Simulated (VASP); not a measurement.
# Rb4Sn2Au7 (R-3m) in VASP: single point with r2SCAN

Aim: the single point of Rb4Sn2Au7 with r2SCAN.

Everything below comes from runs of VASP 6.6.1. Logs are shortened: lines on timing, memory, paths and dates and some standing lists are left out, and cuts for length are marked.

## Step 1: The cell of the first run

It takes space group R-3m (No. 166, trigonal). Conventional cell: a = 6.947 Å, b = 6.947 Å, c = 29.550 Å, α = 90.00°, β = 90.00°, γ = 120.00°. Within 4.8 Å of Rb (site symmetry 3m) lie 9 Au at 3.64 to 4.04 Å and 4 Rb at 3.80 to 4.20 Å and 6 Sn at 4.11 to 4.54 Å. Within 4.8 Å of Rb (site symmetry 3m) lie 12 Au at 3.67 to 4.04 Å and 4 Rb at 3.80 to 4.14 Å and 1 Sn at 3.93 Å. Sn (site symmetry 3m) has 3 Au at 2.65 Å and 1 Sn at 3.01 Å within 3.5 Å. Au (site symmetry -3m) has 6 Au at 2.80 Å within 3.7 Å. Within 3.5 Å of Au (site symmetry m) lie 1 Sn at 2.65 Å and 3 Au at 2.80 Å.

## Step 2: Single point, r2SCAN

POSCAR

```
Rb4Sn2Au7
1.0
    3.4735126420      2.0054334589      9.8501564200
   -3.4735126420      2.0054334589      9.8501564200
    0.0000000000     -4.0108669177      9.8501564200
Rb Sn Au
4 2 7
Direct
    0.8124111241      0.8124111241      0.8124111241
    0.1875888759      0.1875888759      0.1875888759
    0.6838809454      0.6838809454      0.6838809454
    0.3161190546      0.3161190546      0.3161190546
    0.4491208157      0.4491208157      0.4491208157
    0.5508791843      0.5508791843      0.5508791843
    0.0000000000      0.0000000000      0.0000000000
    0.7883734917      0.1917700874      0.7883734917
    0.7883734917      0.7883734917      0.1917700874
    0.1917700874      0.7883734917      0.7883734917
    0.2116265083      0.8082299126      0.2116265083
    0.8082299126      0.2116265083      0.2116265083
    0.2116265083      0.2116265083      0.8082299126
```

INCAR.step1

```
SYSTEM = Rb4Sn2Au7
PREC     = Accurate       ! precision mode
ENCUT    = 550            ! plane-wave cutoff, eV
ISMEAR   = -1             ! smearing method
SIGMA    = 0.1            ! smearing width, eV
LREAL    = .False.        ! projectors in reciprocal space
LASPH    = .True.         ! aspherical terms in the spheres
NELM     = 120            ! most SCF steps
NBANDS   = 82             ! bands
GGA      = PE             ! functional
ALGO     = Normal         ! electronic algorithm
EDIFF    = 1E-5           ! SCF threshold, eV
LWAVE    = .True.         ! write WAVECAR
LCHARG   = .False.        ! write CHGCAR
GGA_COMPAT= .False.      
KPAR     = 4
```

INCAR.step2

```
SYSTEM = Rb4Sn2Au7
PREC     = Accurate       ! precision mode
ENCUT    = 550            ! plane-wave cutoff, eV
EDIFF    = 1E-6           ! SCF threshold, eV
ISMEAR   = -1             ! smearing method
SIGMA    = 0.1            ! smearing width, eV
LREAL    = .False.        ! projectors in reciprocal space
LASPH    = .True.         ! aspherical terms in the spheres
NELM     = 120            ! most SCF steps
ALGO     = Normal         ! electronic algorithm
ISIF     = 2              ! what is computed and relaxed
LWAVE    = .False.        ! write WAVECAR
LCHARG   = .False.        ! write CHGCAR
METAGGA  = R2SCAN         ! meta-GGA
LMIXTAU  = .True.       
NBANDS   = 82             ! bands
ISTART   = 1            
GGA_COMPAT= .False.      
KPAR     = 4
```

KPOINTS

```
regular mesh
0
Gamma
  6 6 6
  0 0 0
```

Potentials or basis: VASP PAW PBE potentials, release 64 (Rb_sv, Sn_d, Au).

The run is started by

```
cat potpaw_PBE.64/Rb_sv/POTCAR potpaw_PBE.64/Sn_d/POTCAR potpaw_PBE.64/Au/POTCAR > POTCAR
cp INCAR.step1 INCAR
mpirun -np 4 vasp_std > vasp.out
cp INCAR.step2 INCAR
mpirun -np 4 vasp_std > vasp.out
```

OUTCAR:

```text
SYSTEM = Rb4Sn2Au7
   PREC = Accurate
   ENCUT = 550
   EDIFF = 1E-6
   ISMEAR = -1
   LREAL = .False.
   LASPH = .True.
   NELM = 120
   ISIF = 2
   METAGGA = R2SCAN
   ISTART = 1

 ion  position               nearest neighbor table
   1  0.812  0.812  0.812-   9 3.64   8 3.64  10 3.64   3 3.80  11 4.04  12 4.04  12 4.04  11 4.04
                            13 4.04  13 4.04   5 4.11   5 4.11   5 4.11   2 4.20   2 4.20   2 4.20
   2  0.188  0.188  0.188-  13 3.64  12 3.64  11 3.64   4 3.80   8 4.04  10 4.04   8 4.04  10 4.04
                             9 4.04   9 4.04   6 4.11   6 4.11   6 4.11   1 4.20   1 4.20   1 4.20
   3  0.684  0.684  0.684-   9 3.67   8 3.67  10 3.67   1 3.80  11 3.92  12 3.92  11 3.92  12 3.92
                            13 3.92  13 3.92   6 3.93   7 4.04   7 4.04   7 4.04   4 4.14   4 4.14
   4  0.316  0.316  0.316-  13 3.67  12 3.67  11 3.67   2 3.80   8 3.92  10 3.92  10 3.92   8 3.92
                             9 3.92   9 3.92   5 3.93   7 4.04   7 4.04   7 4.04   3 4.14   3 4.14
   5  0.449  0.449  0.449-  13 2.65  12 2.65  11 2.65   6 3.01   4 3.93   1 4.11   1 4.11   1 4.11
                             2 4.54   2 4.54   2 4.54
   6  0.551  0.551  0.551-   9 2.65   8 2.65  10 2.65   5 3.01   3 3.93   2 4.11   2 4.11   2 4.11
                             1 4.54   1 4.54   1 4.54
   7  0.000  0.000  0.000-   9 2.80  13 2.80  10 2.80  11 2.80  12 2.80   8 2.80   3 4.04   4 4.04
                             3 4.04   3 4.04   4 4.04   4 4.04
   8  0.788  0.192  0.788-   6 2.65   7 2.80   9 2.80  10 2.80   1 3.64   3 3.67   4 3.92   4 3.92
                             2 4.04   2 4.04
   9  0.788  0.788  0.192-   6 2.65   7 2.80   8 2.80  10 2.80   1 3.64   3 3.67   4 3.92   4 3.92
                             2 4.04   2 4.04
  10  0.192  0.788  0.788-   6 2.65   7 2.80   9 2.80   8 2.80   1 3.64   3 3.67   4 3.92   4 3.92
                             2 4.04   2 4.04
  11  0.212  0.808  0.212-   5 2.65   7 2.80  13 2.80  12 2.80   2 3.64   4 3.67   3 3.92   3 3.92
                             1 4.04   1 4.04
  12  0.808  0.212  0.212-   5 2.65   7 2.80  13 2.80  11 2.80   2 3.64   4 3.67   3 3.92   3 3.92
                             1 4.04   1 4.04
  13  0.212  0.212  0.808-   5 2.65   7 2.80  11 2.80  12 2.80   2 3.64   4 3.67   3 3.92   3 3.92
                             1 4.04   1 4.04

  LATTYP: Found a trigonal (rhomboedric) cell.
 ALAT       =    10.6354423947
 COS(alpha) =     0.7866676860

  Lattice vectors:

 A1 = (   3.4735126420,   2.0054334589,   9.8501564200)
 A2 = (  -3.4735126420,   2.0054334589,   9.8501564200)
 A3 = (   0.0000000000,  -4.0108669177,   9.8501564200)

Analysis of symmetry for initial positions (statically):
=====================================================================
 Subroutine PRICEL returns:
 Original cell was already a primitive cell.

 Routine SETGRP: Setting up the symmetry group for a
 trigonal (rhombohedral) supercell.

 Subroutine GETGRP returns: Found 12 space group operations
 (whereof 12 operations were pure point group operations)
 out of a pool of 12 trial point group operations.

The static configuration has the point symmetry D_3d.

Analysis of symmetry for dynamics (positions and initial velocities):
=====================================================================
 Subroutine PRICEL returns:
 Original cell was already a primitive cell.

 Routine SETGRP: Setting up the symmetry group for a
 trigonal (rhombohedral) supercell.

 Subroutine GETGRP returns: Found 12 space group operations
 (whereof 12 operations were pure point group operations)
 out of a pool of 12 trial point group operations.

The dynamic configuration has the point symmetry D_3d.

 Subroutine INISYM returns: Found 12 space group operations
 (whereof 12 operations are pure point group operations),
 and found     1 'primitive' translations

----------------------------------------------------------------------------------------

                                     Primitive cell

  volume of cell :     411.6911

  direct lattice vectors                    reciprocal lattice vectors
     3.473512642  2.005433459  9.850156420     0.143946504  0.083107553  0.033840410
    -3.473512642  2.005433459  9.850156420    -0.143946504  0.083107553  0.033840410
     0.000000000 -4.010866918  9.850156420     0.000000000 -0.166215105  0.033840410

  length of vectors
    10.635442395 10.635442395 10.635442395     0.169624982  0.169624982  0.169624982

  position of ions in fractional coordinates (direct lattice)
     0.812411124  0.812411124  0.812411124
     0.187588876  0.187588876  0.187588876
     0.683880945  0.683880945  0.683880945
     0.316119055  0.316119055  0.316119055
     0.449120816  0.449120816  0.449120816
     0.550879184  0.550879184  0.550879184
     0.000000000  0.000000000  0.000000000
     0.788373492  0.191770087  0.788373492
     0.788373492  0.788373492  0.191770087
     0.191770087  0.788373492  0.788373492
     0.211626508  0.808229913  0.211626508
     0.808229913  0.211626508  0.211626508
     0.211626508  0.211626508  0.808229913

  ion indices of the primitive-cell ions
   primitive index   ion index
                 1           1
                 2           2
                 3           3
                 4           4
                 5           5
                 6           6
                 7           7
                 8           8
                 9           9
                10          10
                11          11
                12          12
                13          13

----------------------------------------------------------------------------------------

 KPOINTS: regular mesh

Automatic generation of k-mesh.
 Grid dimensions read from file:
 generate k-points for:    6    6    6

 Generating k-lattice:

  Cartesian coordinates                     Fractional coordinates (reciprocal lattice)
     0.023991084  0.013851259  0.005640068     0.166666667  0.000000000  0.000000000
    -0.023991084  0.013851259  0.005640068     0.000000000  0.166666667  0.000000000
     0.000000000 -0.027702518  0.005640068    -0.000000000 -0.000000000  0.166666667

  Length of vectors
     0.028270830  0.028270830  0.028270830

  Shift w.r.t. Gamma in fractional coordinates (k-lattice)
     0.000000000  0.000000000  0.000000000

 Subroutine IBZKPT returns following result:
 ===========================================

 Found     32 irreducible k-points:

 Following reciprocal coordinates:
            Coordinates               Weight
  0.000000  0.000000  0.000000      1.000000
  0.166667  0.000000  0.000000      6.000000
  0.333333  0.000000 -0.000000      6.000000
  0.500000  0.000000  0.000000      3.000000
  0.166667  0.166667  0.000000      6.000000
  0.333333  0.166667  0.000000     12.000000
[... 16 lines left out ...]
  0.500000  0.500000  0.166667      6.000000
 -0.333333  0.500000  0.166667     12.000000
 [... further k-points ...]
   k-points           NKPTS =     32   k-points in BZ     NKDIM =     32   number of bands    NBANDS=     82
   number of dos      NEDOS =    301   number of ions     NIONS =     13
   total plane-waves  NPLWV = 592704
   dimension x,y,z NGX =    84 NGY =   84 NGZ =   84
   dimension x,y,z NGXF=   168 NGYF=  168 NGZF=  168
   ions per type =               4   2   7
   NGX,Y,Z   is equivalent  to a cutoff of  13.13, 13.13, 13.13 a.u.
   NGXF,Y,Z  is equivalent  to a cutoff of  26.26, 26.26, 26.26 a.u.
 SYSTEM =  Rb4Sn2Au7
   PREC   = accura    normal or accurate (medium, high low for compatibility)
   ISTART =      1    job   : 0-new  1-cont  2-samecut
   ICHARG =      0    charge: 1-file 2-atom 10-const
   ISPIN  =      1    spin polarized calculation?
   LNONCOLLINEAR =      F non collinear calculations
   LSORBIT =      F    spin-orbit coupling
   LASPH  =      T    aspherical Exc in radial PAW
   ENCUT  =  550.0 eV  40.42 Ry    6.36 a.u.  20.34 20.34 20.34*2*pi/ulx,y,z
   NELM   =    120;   NELMIN=  2; NELMDL=  0     # of ELM steps
   EDIFF  = 0.1E-05   stopping-criterion for ELM
   LREAL  =      F    real-space projection
   EDIFFG = 0.1E-04   stopping-criterion for IOM
   NSW    =      0    number of steps for IOM
   IBRION =     -1    ionic relax: 0-MD 1-quasi-New 2-CG
   NFREE  =      0    steps in history (QN), initial steepest desc. (CG)
   ISIF   =      2    stress and relaxation
   ISYM   =      2    0-nonsym 1-usesym 2-fastsym
   POTIM  = 0.5000    time-step for ionic-motion
   TEBEG  =    0.0;   TEEND  =   0.0 temperature during run
   PSTRESS=    0.0 pullay stress
   NELECT =     141.0000    total number of electrons
   NUPDOWN=      -1.0000    fix difference up-down
   EMIN   =  10.00;   EMAX   =-10.00  energy-range for DOS
   EFERMI =   0.00;   METHOD = LEGACY
   ISMEAR =    -1;   SIGMA  =   0.10  broadening in eV -4-tet -1-fermi 0-gaus
   EFERMI_NEDOS =   21; number of points for ismear=-14 and -15
   IALGO  =     38    algorithm
   IMIX   =      4    mixing-type and parameters
     AMIX     =   0.40;   BMIX     =  1.00
     AMIX_MAG =   1.60;   BMIX_MAG =  1.00
  volume/ion in A,a.u.               =      31.67       213.71
  Fermi-wavevector in a.u.,A,eV,Ry     =   1.145400  2.164493 17.850058  1.311942
  Thomas-Fermi vector in A             =   2.282089
   LORBIT       =      0    0 simple, 1 ext, 2 COOP (PROOUT), +10 PAW based schemes
   METAGGA = R2SCAN    functional components
   LHFCALC =     F    Hartree Fock is set to
   AEXX    =    0.0000 exact exchange contribution
   IVDW    =     0    specifies the selected vdW correction
   LEPSILON=     F    determine dielectric tensor
   LRPA    =     F    only Hartree local field effects (RPA)
 non-spin polarized calculation
  energy-cutoff  :      550.00
  volume of cell :      411.69
 maximum number of plane-waves:     12091
 NGX is ok and might be reduce to    84
   NGX = 41   NGY = 41   NGZ = 41

 number of electron     141.0000000 magnetization

 Free energy of the ion-electron system (eV)
  ---------------------------------------------------
  ext. energy  EPLUGINS =         0.00000000
  ---------------------------------------------------
  free energy    TOTEN  =      -464.41844593 eV

  energy without entropy =     -464.30217133  energy(sigma->0) =     -464.36030863

 E-fermi :   3.8820     XC(G=0):  -9.4543

 val. band max:        3.8815730507   @ k =   0.3333   0.3333  -0.0000
 cond. band min:       3.8821947834   @ k =   0.5000   0.3333   0.1667
 fundamental gap:      0.0006217327
 Fermi energy:         3.8820470464

 k-point     1 :       0.0000    0.0000    0.0000
  band No.  band energies     occupation
      1     -25.4086      2.00000
      2     -25.3861      2.00000
      3     -25.2720      2.00000
      4     -25.2454      2.00000
      5     -18.1924      2.00000
      6     -18.1308      2.00000
[... 2029 lines left out ...]
     81       7.5375      0.00000
     82       7.6753      0.00000

 [... further k-points ...]
[... 5 lines left out ...]
  --------------------------------------------------------------------------------------
  -------------------------------------------------------------------------------------
  Total       -3.4736335     -3.4736335     -3.7227886      0.0000000     -0.0000000      0.0000000
  in kB      -13.5183306    -13.5183306    -14.4879665      0.0000000     -0.0000000      0.0000000
  external PRESSURE =     -13.8415426 kB  Pullay stress =       0.0000000 kB

 VOLUME and BASIS-vectors are now :
 -----------------------------------------------------------------------------
  energy-cutoff  :      550.00
  volume of cell :      411.69
      direct lattice vectors                 reciprocal lattice vectors
     3.473512642  2.005433459  9.850156420     0.143946504  0.083107553  0.033840410
    -3.473512642  2.005433459  9.850156420    -0.143946504  0.083107553  0.033840410
     0.000000000 -4.010866918  9.850156420     0.000000000 -0.166215105  0.033840410

 POSITION                                       TOTAL-FORCE (eV/Angst)
 -----------------------------------------------------------------------------------
      0.00000      0.00000     24.00713         0.000000      0.000000      0.006461
      0.00000      0.00000      5.54334         0.000000     -0.000000     -0.006461
      0.00000      0.00000     20.20900         0.000000     -0.000000     -0.005015
      0.00000      0.00000      9.34147         0.000000      0.000000      0.005015
      0.00000      0.00000     13.27173         0.000000      0.000000      0.015450
      0.00000      0.00000     16.27874         0.000000     -0.000000     -0.015450
      0.00000      0.00000      0.00000        -0.000000     -0.000000     -0.000000
      2.07231     -1.19645     17.42017        -0.006034      0.003484     -0.003126
      0.00000      2.39290     17.42017         0.000000     -0.006968     -0.003126
     -2.07231     -1.19645     17.42017         0.006034      0.003484     -0.003126
     -2.07231      1.19645     12.13030         0.006034     -0.003484      0.003126
      2.07231      1.19645     12.13030        -0.006034     -0.003484      0.003126
      0.00000     -2.39290     12.13030         0.000000      0.006968      0.003126
 -----------------------------------------------------------------------------------
    total drift:                                0.000000      0.000000      0.000000

  FREE ENERGIE OF THE ION-ELECTRON SYSTEM (eV)
  ---------------------------------------------------
  free  energy   TOTEN  =      -464.4184459278 eV

  energy  without entropy=     -464.3021713290  energy(sigma->0) =     -464.36030863
```

It took 47 min on 4 MPI ranks of Intel Xeon 6975P-C (Granite Rapids), shared host; peak memory 1.9 GiB.

Results:

| Property | Result |
| --- | --- |
| Free energy | -464.4184 eV |
| Pressure | -1.4 GPa |
| Largest force | 0.015 eV/Å |

Forces in eV/Å, atoms in the order of the input:
```
Rb   0.000  0.000  0.006
Rb   0.000  0.000 -0.006
Rb   0.000  0.000 -0.005
Rb   0.000  0.000  0.005
Sn   0.000  0.000  0.015
Sn   0.000  0.000 -0.015
Au   0.000  0.000  0.000
Au  -0.006  0.003 -0.003
Au   0.000 -0.007 -0.003
Au   0.006  0.003 -0.003
Au   0.006 -0.003  0.003
Au  -0.006 -0.003  0.003
Au   0.000  0.007  0.003
```

Stress tensor (GPa, compression positive):
```
-1.35  0.00  0.00
 0.00 -1.35  0.00
 0.00  0.00 -1.45
```

Caveat: the PAW data sets were made with another functional, which shifts forces and pressure a little; spin-orbit coupling is left out, which moves the levels of the heavy elements.
